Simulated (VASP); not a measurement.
# LiPb (R-3m) in VASP: further runs

LiPb is run at these levels: r2SCAN; tasks: single point.

Program: VASP 6.6.1. These are calculated values, not measurements. Logs are shortened: lines on timing, memory, paths and dates and some standing lists are left out, and cuts for length are marked.

### Step 1. The cell of the first run

The structure is trigonal, space group R-3m (No. 166). Conventional cell: a = 4.987 Å, b = 4.987 Å, c = 6.033 Å, α = 90.00°, β = 90.00°, γ = 120.00°. Within 4.0 Å of Li (site symmetry -3m) lie 8 Pb at 3.02 to 3.05 Å and 6 Li at 3.51 Å. Pb (site symmetry -3m) has 8 Li at 3.02 to 3.05 Å and 6 Pb at 3.51 Å within 4.0 Å.

### Step 2. Single point, r2SCAN (strain +0.000 along x and y, -0.025 along z)

File POSCAR:

```
LiPb
1.0
    2.4935002839      1.4396230601      2.0111032500
   -2.4935002839      1.4396230601      2.0111032500
    0.0000000000     -2.8792461203      2.0111032500
Li Pb
1 1
Direct
    0.5000000000      0.5000000000      0.5000000000
    0.0000000000      0.0000000000      0.0000000000
```

File INCAR.step1:

```
SYSTEM = LiPb
PREC = Accurate ; ENCUT = 520
ISMEAR = 0 ; SIGMA = 0.15
LREAL = .FALSE. ; LASPH = .TRUE.
NELM = 60 ; NBANDS = 16
GGA = PE ; ALGO = Normal
EDIFF = 1E-4 ; LWAVE = .TRUE.
LCHARG = .FALSE.
```

File INCAR.step2:

```
SYSTEM = LiPb
PREC = Accurate ; ENCUT = 520
EDIFF = 1E-6 ; ISMEAR = 0
SIGMA = 0.15 ; LREAL = .FALSE.
LASPH = .TRUE. ; NELM = 60
ALGO = Normal ; ISIF = 2
LWAVE = .FALSE. ; LCHARG = .FALSE.
METAGGA = R2SCAN ; LMIXTAU = .TRUE.
NBANDS = 16 ; ISTART = 1
```

File KPOINTS:

```
Automatic mesh
0
G
  12 12 12
  0 0 0
```

Potentials or basis: VASP PAW PBE potentials, release 64 (Li_sv, Pb_d).

Command:

```console
> cat potpaw_PBE.64/Li_sv/POTCAR potpaw_PBE.64/Pb_d/POTCAR > POTCAR
> cp INCAR.step1 INCAR
> mpirun -np 1 vasp_std > vasp.out
> cp INCAR.step2 INCAR
> mpirun -np 1 vasp_std > vasp.out
```

OUTCAR:

```text
SYSTEM = LiPb
   PREC = Accurate
   ENCUT = 520
   EDIFF = 1E-6
   ISMEAR = 0
   LREAL = .FALSE.
   LASPH = .TRUE.
   NELM = 60
   ISIF = 2
   METAGGA = R2SCAN
   ISTART = 1

 ion  position               nearest neighbor table
   1  0.500  0.500  0.500-   2 3.02   2 3.02   2 3.05   2 3.05   2 3.05   2 3.05   2 3.05   2 3.05

   2  0.000  0.000  0.000-   1 3.02   1 3.02   1 3.05   1 3.05   1 3.05   1 3.05   1 3.05   1 3.05

  LATTYP: Found a trigonal (rhomboedric) cell.
 ALAT       =     3.5120641371
 COS(alpha) =    -0.0081472341

  Lattice vectors:

 A1 = (   2.4935002839,   1.4396230601,   2.0111032500)
 A2 = (  -2.4935002839,   1.4396230601,   2.0111032500)
 A3 = (   0.0000000000,  -2.8792461203,   2.0111032500)

Analysis of symmetry for initial positions (statically):
=====================================================================
 Subroutine PRICEL returns:
 Original cell was already a primitive cell.

 Routine SETGRP: Setting up the symmetry group for a
 trigonal (rhombohedral) supercell.

 Subroutine GETGRP returns: Found 12 space group operations
 (whereof 12 operations were pure point group operations)
 out of a pool of 12 trial point group operations.

The static configuration has the point symmetry D_3d.

Analysis of symmetry for dynamics (positions and initial velocities):
=====================================================================
 Subroutine PRICEL returns:
 Original cell was already a primitive cell.

 Routine SETGRP: Setting up the symmetry group for a
 trigonal (rhombohedral) supercell.

 Subroutine GETGRP returns: Found 12 space group operations
 (whereof 12 operations were pure point group operations)
 out of a pool of 12 trial point group operations.

The dynamic configuration has the point symmetry D_3d.

 Subroutine INISYM returns: Found 12 space group operations
 (whereof 12 operations are pure point group operations),
 and found     1 'primitive' translations

----------------------------------------------------------------------------------------

                                     Primitive cell

  volume of cell :      43.3156

  direct lattice vectors                    reciprocal lattice vectors
     2.493500284  1.439623060  2.011103250     0.200521333  0.115771045  0.165746504
    -2.493500284  1.439623060  2.011103250    -0.200521333  0.115771045  0.165746504
     0.000000000 -2.879246120  2.011103250     0.000000000 -0.231542091  0.165746504

  length of vectors
     3.512064137  3.512064137  3.512064137     0.284751898  0.284751898  0.284751898

  position of ions in fractional coordinates (direct lattice)
     0.500000000  0.500000000  0.500000000
     0.000000000  0.000000000  0.000000000

  ion indices of the primitive-cell ions
   primitive index   ion index
                 1           1
                 2           2

----------------------------------------------------------------------------------------

 KPOINTS: Automatic mesh

Automatic generation of k-mesh.
 Grid dimensions read from file:
 generate k-points for:   12   12   12

 Generating k-lattice:

  Cartesian coordinates                     Fractional coordinates (reciprocal lattice)
     0.016710111  0.009647587  0.013812209     0.083333333  0.000000000  0.000000000
    -0.016710111  0.009647587  0.013812209     0.000000000  0.083333333  0.000000000
     0.000000000 -0.019295174  0.013812209    -0.000000000 -0.000000000  0.083333333

  Length of vectors
     0.023729325  0.023729325  0.023729325

  Shift w.r.t. Gamma in fractional coordinates (k-lattice)
     0.000000000  0.000000000  0.000000000

 Subroutine IBZKPT returns following result:
 ===========================================

 Found    189 irreducible k-points:

 Following reciprocal coordinates:
            Coordinates               Weight
  0.000000  0.000000  0.000000      1.000000
  0.083333  0.000000  0.000000      6.000000
  0.166667 -0.000000  0.000000      6.000000
  0.250000 -0.000000  0.000000      6.000000
  0.333333  0.000000  0.000000      6.000000
  0.416667 -0.000000  0.000000      6.000000
[... 16 lines left out ...]
  0.500000  0.166667  0.000000     12.000000
 -0.416667  0.166667  0.000000     12.000000
 [... further k-points ...]
   k-points           NKPTS =    189   k-points in BZ     NKDIM =    189   number of bands    NBANDS=     16
   number of dos      NEDOS =    301   number of ions     NIONS =      2
   total plane-waves  NPLWV =  21952
   dimension x,y,z NGX =    28 NGY =   28 NGZ =   28
   dimension x,y,z NGXF=    56 NGYF=   56 NGZF=   56
   ions per type =               1   1
   NGX,Y,Z   is equivalent  to a cutoff of  13.25, 13.25, 13.25 a.u.
   NGXF,Y,Z  is equivalent  to a cutoff of  26.51, 26.51, 26.51 a.u.
 SYSTEM =  LiPb
   PREC   = accura    normal or accurate (medium, high low for compatibility)
   ISTART =      1    job   : 0-new  1-cont  2-samecut
   ICHARG =      0    charge: 1-file 2-atom 10-const
   ISPIN  =      1    spin polarized calculation?
   LNONCOLLINEAR =      F non collinear calculations
   LSORBIT =      F    spin-orbit coupling
   LASPH  =      T    aspherical Exc in radial PAW
   ENCUT  =  520.0 eV  38.22 Ry    6.18 a.u.   6.53  6.53  6.53*2*pi/ulx,y,z
   NELM   =     60;   NELMIN=  2; NELMDL=  0     # of ELM steps
   EDIFF  = 0.1E-05   stopping-criterion for ELM
   LREAL  =      F    real-space projection
   EDIFFG = 0.1E-04   stopping-criterion for IOM
   NSW    =      0    number of steps for IOM
   IBRION =     -1    ionic relax: 0-MD 1-quasi-New 2-CG
   NFREE  =      0    steps in history (QN), initial steepest desc. (CG)
   ISIF   =      2    stress and relaxation
   ISYM   =      2    0-nonsym 1-usesym 2-fastsym
   POTIM  = 0.5000    time-step for ionic-motion
   TEBEG  =    0.0;   TEEND  =   0.0 temperature during run
   PSTRESS=    0.0 pullay stress
   NELECT =      17.0000    total number of electrons
   NUPDOWN=      -1.0000    fix difference up-down
   EMIN   =  10.00;   EMAX   =-10.00  energy-range for DOS
   EFERMI =   0.00;   METHOD = LEGACY
   ISMEAR =     0;   SIGMA  =   0.15  broadening in eV -4-tet -1-fermi 0-gaus
   EFERMI_NEDOS =   21; number of points for ismear=-14 and -15
   IALGO  =     38    algorithm
   IMIX   =      4    mixing-type and parameters
     AMIX     =   0.40;   BMIX     =  1.00
     AMIX_MAG =   1.60;   BMIX_MAG =  1.00
  volume/ion in A,a.u.               =      21.66       146.15
  Fermi-wavevector in a.u.,A,eV,Ry     =   1.198606  2.265037 19.546903  1.436657
  Thomas-Fermi vector in A             =   2.334491
   LORBIT       =      0    0 simple, 1 ext, 2 COOP (PROOUT), +10 PAW based schemes
   METAGGA = R2SCAN    functional components
   LHFCALC =     F    Hartree Fock is set to
   AEXX    =    0.0000 exact exchange contribution
   IVDW    =     0    specifies the selected vdW correction
   LEPSILON=     F    determine dielectric tensor
   LRPA    =     F    only Hartree local field effects (RPA)
 non-spin polarized calculation
 Gauss-broadening in eV      SIGMA  =   0.15
  energy-cutoff  :      520.00
  volume of cell :       43.32
 maximum number of plane-waves:      1189
 NGX is ok and might be reduce to    28
   NGX = 13   NGY = 13   NGZ = 13

 number of electron      17.0000015 magnetization

 Free energy of the ion-electron system (eV)
  ---------------------------------------------------
  ext. energy  EPLUGINS =         0.00000000
  ---------------------------------------------------
  free energy    TOTEN  =       -59.31829430 eV

  energy without entropy =      -59.30976697  energy(sigma->0) =      -59.31403063

 E-fermi :   5.7739     XC(G=0): -10.2927

 val. band max:        5.7680441987   @ k =   0.5000   0.2500   0.0000
 cond. band min:       5.8275494279   @ k =   0.1667   0.0833   0.0000
 fundamental gap:      0.0595052292
 Fermi energy:         5.7738505186

 k-point     1 :       0.0000    0.0000    0.0000
  band No.  band energies     occupation
      1     -42.7961      2.00000
      2     -11.7976      2.00000
      3     -11.7976      2.00000
      4     -11.5116      2.00000
      5     -11.5093      2.00000
      6     -11.5093      2.00000
[... 8 lines left out ...]
     15      19.8205      0.00000
     16      20.1003      0.00000

 k-point     2 :       0.0833    0.0000    0.0000
  band No.  band energies     occupation
      1     -42.7960      2.00000
      2     -11.7964      2.00000
      3     -11.7806      2.00000
      4     -11.5173      2.00000
      5     -11.5156      2.00000
      6     -11.5094      2.00000
[... 8 lines left out ...]
     15      19.3644      0.00000
     16      19.6824      0.00000

 k-point     3 :       0.1667   -0.0000    0.0000
  band No.  band energies     occupation
      1     -42.7956      2.00000
      2     -11.7931      2.00000
      3     -11.7343      2.00000
      4     -11.5342      2.00000
      5     -11.5324      2.00000
      6     -11.5080      2.00000
[... 8 lines left out ...]
     15      18.1569      0.00000
     16      18.9164      0.00000

 k-point     4 :       0.2500   -0.0000    0.0000
  band No.  band energies     occupation
      1     -42.7953      2.00000
      2     -11.7886      2.00000
      3     -11.6717      2.00000
      4     -11.5573      2.00000
      5     -11.5554      2.00000
      6     -11.5060      2.00000
[... 8 lines left out ...]
     15      17.1905      0.00000
     16      18.4064      0.00000
[... 324 lines left out ...]
 k-point    22 :       0.4167    0.1667    0.0000
  band No.  band energies     occupation
      1     -42.7944      2.00000
      2     -11.7380      2.00000
      3     -11.6259      2.00000
      4     -11.5929      2.00000
      5     -11.5335      2.00000
      6     -11.5246      2.00000
[... 8 lines left out ...]
     15      17.4792      0.00000
     16      18.7799      0.00000

 k-point    23 :       0.5000    0.1667    0.0000
  band No.  band energies     occupation
      1     -42.7943      2.00000
      2     -11.7365      2.00000
      3     -11.6327      2.00000
      4     -11.5989      2.00000
      5     -11.5241      2.00000
      6     -11.5165      2.00000
[... 8 lines left out ...]
     15      17.9571      0.00000
     16      18.1694      0.00000

 k-point    24 :      -0.4167    0.1667    0.0000
  band No.  band energies     occupation
      1     -42.7944      2.00000
      2     -11.7379      2.00000
      3     -11.6263      2.00000
      4     -11.5929      2.00000
      5     -11.5333      2.00000
      6     -11.5245      2.00000
[... 8 lines left out ...]
     15      17.3262      0.00000
     16      19.0166      0.00000

 [... further k-points ...]

------------------------ aborting loop because EDIFF is reached ----------------------------------------

  FORCE on cell =-STRESS in cart. coord.  units (eV):
  Direction    XX          YY          ZZ          XY          YZ          ZX
  --------------------------------------------------------------------------------------
  -------------------------------------------------------------------------------------
  Total        0.1822903      0.1822903      0.3451686      0.0000000     -0.0000000      0.0000000
  in kB        6.7426469      6.7426469     12.7672710      0.0000000     -0.0000000      0.0000000
  external PRESSURE =       8.7508549 kB  Pullay stress =       0.0000000 kB

 VOLUME and BASIS-vectors are now :
 -----------------------------------------------------------------------------
  energy-cutoff  :      520.00
  volume of cell :       43.32
      direct lattice vectors                 reciprocal lattice vectors
     2.493500284  1.439623060  2.011103250     0.200521333  0.115771045  0.165746504
    -2.493500284  1.439623060  2.011103250    -0.200521333  0.115771045  0.165746504
     0.000000000 -2.879246120  2.011103250     0.000000000 -0.231542091  0.165746504

 POSITION                                       TOTAL-FORCE (eV/Angst)
 -----------------------------------------------------------------------------------
      0.00000     -0.00000      3.01665         0.000000     -0.000000      0.000000
      0.00000      0.00000      0.00000        -0.000000      0.000000     -0.000000
 -----------------------------------------------------------------------------------
    total drift:                               -0.000000     -0.000000      0.000000

  FREE ENERGIE OF THE ION-ELECTRON SYSTEM (eV)
  ---------------------------------------------------
  free  energy   TOTEN  =       -59.3182942963 eV

  energy  without entropy=      -59.3097669650  energy(sigma->0) =      -59.31403063
```

Run time: 5.9 min. Hardware: 1 thread of Oxide Virtual Turin-like, shared host; peak memory 0.22 GiB.

What came out:

| Property | Result |
| --- | --- |
| Free energy | -59.3183 eV |
| Band gap on the k mesh | zero (an odd number of electrons rules out a gap without spin polarisation) |

Levels at points of the mesh, in eV from the Fermi level:
```tsv
k point	band 7	band 8	band 9	band 10	band 11	band 12
(0.00, 0.00, 0.00)	-11.25	2.34	2.45	2.45	6.50	6.79
(0.50, 0.00, 0.00)	-9.55	-4.36	4.82	4.88	6.75	8.06
(0.50, 0.50, 0.00)	-7.64	-3.14	-3.07	2.66	6.91	9.36
(0.50, 0.50, 0.50)	-5.85	-0.86	-0.86	-0.76	2.75	2.75
```

Caveat: the cell differs from its parent crystal (strain +0.000 along x and y, -0.025 along z); the cutoff is under 1.25 times the usual one of these potentials, so pressure, stress and relaxed cells hold a basis-set (Pulay) error; the PAW data sets were made with another functional, which shifts forces and pressure a little; spin-orbit coupling is left out, which moves the levels of the heavy elements.

(Part 1 of 2 ends here.)

The gap in the log of VASP goes by the Fermi energy; the results here count the filled bands.